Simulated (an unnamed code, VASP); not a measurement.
# V: VASP beside the unnamed code, part 3 of 3

Aim: how closely do two programs agree when they are given the same cell, functional and k mesh? Of the first pair: The cell is taken from a series of runs on this material, whose earlier steps may have relaxed, scaled, displaced or heated it; both programs get it as it stands.

VASP 6.6.1 and the unnamed code.

So far: VASP: relaxation of cell and atoms, RPBE; the unnamed code: relaxation of cell and atoms, RPBE; Side by side; the unnamed code: relaxation of cell and atoms, PBEsol; VASP: relaxation of cell and atoms, PBEsol; Differences.

## 8. VASP: relaxation of cell and atoms, PBE with D4

Level of this step: PBE with D4, zero-moment start; plane waves and PAW (V_sv) (VASP).

The relaxed volume is the usual yardstick between codes: in a stiff, nearly cubic crystal its relative difference is about their pressure difference at one cell divided by the bulk modulus.

File INCAR:

```
SYSTEM = V
PREC = Accurate
ENCUT = 500
EDIFF = 1E-07
NELM = 200
ISMEAR = -1
SIGMA = 0.05
LREAL = .FALSE.
ALGO = Normal
GGA = PE
IVDW = 13
NBANDS = 13
ISPIN = 2
MAGMOM = 0
LASPH = .TRUE.
LMAXMIX = 4
LORBIT = 11
LWAVE = .FALSE.
LCHARG = .FALSE.
ISIF = 3
IBRION = 2
NSW = 80
EDIFFG = -0.005
GGA_COMPAT = .FALSE.
NELMIN = 4
KPAR = 2
```

File POSCAR:

```
V
1.0
   -1.4883043947      1.4883043947      1.4883043947
    1.4883043947     -1.4883043947      1.4883043947
    1.4883043947      1.4883043947     -1.4883043947
V
1
Direct
    0.0000000000      0.0000000000      0.0000000000
```

File KPOINTS:

```
Automatic mesh
0
Gamma
15 15 15
0 0 0
```

PAW data sets: V_sv (PBE family, release 64).

Command:

```console
$ mpirun -np 2 vasp_std
```

Numbers of over 12 decimals in the logs are rounded to 6 here.

Log:

```text
[banner, memory and clock lines left out]
running    2 mpi-ranks, on    1 nodes
[...]
LDA part: xc-table for (Slater+PW92), standard interpolation
 POSCAR, INCAR and KPOINTS ok, starting setup
[...]
entering main loop
       N       E                     dE             d eps       ncg     rms          rms(c)
DAV:   1     0.883964449974E+02    0.88396E+02   -0.67808E+03  6255   0.107E+03
DAV:   2    -0.906707492746E+01   -0.97464E+02   -0.94281E+02  6460   0.308E+02
DAV:   3    -0.103414032373E+02   -0.12743E+01   -0.12719E+01  6760   0.403E+01
DAV:   4    -0.103474370395E+02   -0.60338E-02   -0.60337E-02  6900   0.291E+00
[...]
DAV:  12    -0.899723350266E+01   -0.12647E-06   -0.52188E-09  3255   0.111E-03    0.310E-04
DAV:  13    -0.899723361026E+01   -0.10760E-06   -0.12381E-09  3150   0.503E-04    0.184E-04
DAV:  14    -0.899723364901E+01   -0.38755E-07   -0.26771E-10  3130   0.250E-04
   1 F= -.93316100E+01 E0= -.93255656E+01  d E =-.933161E+01  mag=    -0.0000
[...]
DAV:   3    -0.899682653038E+01    0.33765E-05   -0.43789E-06  6530   0.251E-02    0.240E-02
DAV:   4    -0.899682416901E+01    0.23614E-05   -0.28918E-06  6400   0.195E-02    0.140E-03
DAV:   5    -0.899682401542E+01    0.15358E-06   -0.30946E-08  3890   0.245E-03    0.588E-04
DAV:   6    -0.899682389919E+01    0.11624E-06   -0.45057E-09  3120   0.109E-03    0.750E-05
DAV:   7    -0.899682391558E+01   -0.16397E-07   -0.52629E-10  3120   0.373E-04
   2 F= -.93316087E+01 E0= -.93255810E+01  d E =0.130666E-05  mag=     0.0000
 trial-energy change:    0.000001  1 .order    0.000002   -0.000011    0.000015
 step:   0.4586(harm=  0.4290)  dis= 0.00000  next Energy=    -9.331613 (dE=-0.256E-05)
[...]
N       E                     dE             d eps       ncg     rms          rms(c)
DAV:   1    -0.899715413517E+01   -0.33024E-03   -0.14765E-03  6240   0.643E-01    0.113E-01
DAV:   2    -0.899705019991E+01    0.10394E-03   -0.21065E-04  6260   0.245E-01    0.226E-02
DAV:   3    -0.899704893957E+01    0.12603E-05   -0.12816E-06  6520   0.136E-02    0.129E-02
DAV:   4    -0.899704884493E+01    0.94632E-07   -0.84939E-07  6410   0.106E-02
   3 F= -.93316124E+01 E0= -.93255757E+01  d E =-.242759E-05  mag=     0.0000
[...]
reached required accuracy - stopping structural energy minimisation
```

OUTCAR, selected parts (step 8):

```text
  Edisp (eV):   -0.33456

  Total       0.00268     0.00268     0.00268     0.00000    -0.00000     0.00000
  in kB       0.32639     0.32639     0.32639     0.00000    -0.00000     0.00000
  external pressure =        0.33 kB  Pullay stress =        0.00 kB

 POSITION                                       TOTAL-FORCE (eV/Angst)
 -----------------------------------------------------------------------------------
      0.00000      0.00000     -0.00000        -0.000000      0.000000     -0.000000
 -----------------------------------------------------------------------------------
    total drift:                               -0.000000     -0.000000      0.000000

  FREE ENERGIE OF THE ION-ELECTRON SYSTEM (eV)
  ---------------------------------------------------
  free  energy   TOTEN  =        -9.3316123917 eV

  energy  without entropy=       -9.3195389887  energy(sigma->0) =       -9.32557569

 magnetization (x)
# of ion       s       p       d       tot
------------------------------------------
    1       -0.000   0.000   0.000   0.000

[... 2 parts as in an earlier step ...]

[... 2 further parts left out ...]
[key lines of the parts left out:]
E-fermi :   9.9918
```

## 9. The unnamed code: relaxation of cell and atoms, PBE with D4

Its own start cell and the same functional, mesh and smearing now go to the unnamed code, which takes its cutoff from its data sets.

The two relaxations start from unlike cells of this crystal, so only their ends are compared.

File input.yaml:

```yaml
crystal:
  lattice:
    - [-1.512945, 1.512945, 1.512945]
    - [1.512945, -1.512945, 1.512945]
    - [1.512945, 1.512945, -1.512945]
  atoms:
    - { symbol: V, position: [0.0, 0.0, 0.0], spin: 2.0 }
magnetization:
  spin_polarized: true
kpoints:
  mp_grid: { grid: [15, 15, 15] }
scf:
  occupations: { method: fermi_dirac, width: 0.05 }
hamiltonian:
  xc: pbe
  pseudopotentials: { kind: paw }
  dispersion: d4
relax:
  f_tol: 0.01
  max_steps: 60
  cell: { stress_tol: 0.02 }
output:
  forces: true
  stress: true
```

Command:

```console
$ dft run input.yaml --threads 4 --pin off --max-ram 8192MiB --backend cpu --events-out ev --progress --plain --runs-dir out
```

Log:

```text
[...]
Crystal: 1 atoms, lattice volume = 13.853 Å³
Basis set: ecut = 420 eV, 249 PW (Γ), exchange–correlation on 36×36×36 points (8 copies of the dense FFT grid, shifted against one another)
Bands: 12, of which v1, the nominal top of the filled ones, is band 7 counted from 1 (6 counted from 0)
Symmetry: 48 space group operations
[...]
-0.000000       0.010814      -0.000000
        0.000000      -0.000000       0.010814
  P = ⅓ Tr σ = 0.0108 GPa (0.108 kbar)
--- Relaxed structure (4 steps of the walk, 4 accepted, 1 SCFs on fresh bases) ---
[...]
cell:  # Å, volume = 13.1698 Å³
    - [-1.487668, 1.487668, 1.487668]
    - [1.487668, -1.487668, 1.487668]
    - [1.487668, 1.487668, -1.487668]
  atoms:
    - { symbol: V, position: [0.0, 0.0, 0.0] }
[key lines of the parts left out:]
SCF converged after 8 iterations
Magnetization: 0.0000 μB (6.5000 up, 6.5000 down)
Free energy (F): -2912.751377 eV
Fermi energy:    16.979946 eV
```

Run time: 11 s. Hardware: 4 threads of Intel Xeon at 2.70GHz, shared host; peak memory 0.37 GiB.

## 10. Differences

Both answers:

| quantity | unnamed code | VASP | difference |
| --- | --- | --- | --- |
| volume (Å³) | 13.17 | 13.18 | -0.07 % |
| edge a after relaxation, in the typed setting (Å) | 2.577 | 2.577 | -0.02 % |

## 11. Summary of results

| Quantity | Value |
| --- | --- |
| difference in volume (relaxation of cell and atoms, RPBE) | -0.074 % |
| difference in volume (relaxation of cell and atoms, PBEsol) | -0.058 % |
| difference in volume (relaxation of cell and atoms, PBE with D4) | -0.071 % |

**Reading.** The difference in volume is -0.074 % (relaxation of cell and atoms, RPBE), within the 1.2 % picked in this series as the mark of a large difference, as far as the stopping tolerances let one tell. 1 further pair of this series is not shown here. How closely two codes agree says nothing of how well the functional describes the real material.

[Lines on the potential files, build, host, timing and source positions are cut from VASP's logs without a mark.]

[Logs are printed without paths, hosts, clocks, repeated set-up lines and the standing remarks that a program may print on its own settings, such as how far it seeks lower states.]

[Hosts, paths, dates, database ids (printed as entryN), source tags and the programs' standing remarks are cut or masked in the printed files.]

[VASP runs that did not converge can be left out without a line of their own.]
